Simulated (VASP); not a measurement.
**Ca3Hg: equation of state with PBE**

Crystal: Ca3Hg.

```xyz
4
Lattice="5.1002 0.0000 0.0000 0.0000 5.1002 0.0000 0.0000 0.0000 5.1002" Properties=species:S:1:pos:R:3 pbc="T T T"
Hg    2.5501    2.5501    2.5501
Ca    0.0000    2.5501    0.0000
Ca    0.0000    0.0000    2.5501
Ca    2.5501    0.0000    0.0000
```

The cell comes from a database or a generator and needn't be the stable form of this composition.

```yaml
Program: VASP 6.6.1
Task: equation of state
Functional: PBE
Potentials_or_basis: VASP PAW PBE potentials, release 64 (Hg, Ca_sv)
Cutoff: 520 eV
k_mesh: 5 × 5 × 5
Occupations: fermi-dirac, width 0.05 eV
Spin: no spin polarisation
Further_INCAR_settings: ALGO = Normal; EDIFF = 1e-07; NBANDS = 29
```

```json
{
 "Equilibrium volume": "33.08 Å³/atom",
 "Bulk modulus": "22 GPa",
 "Pressure derivative of the bulk modulus": "4.1"
}
```

Energy against volume, from the lowest point:
```csv
volume (Å³/atom),energy (meV/atom)
31.176,8.20
31.840,3.35
32.503,0.69
33.166,0.00
33.830,1.07
34.493,3.78
35.156,7.92
```

All runs of the series together: 5.9 min on 1 thread of AMD EPYC 7R43 64-Core Processor (Zen 3), with other jobs on the host.

The run has no spin-orbit coupling, so splittings on Hg are missing.
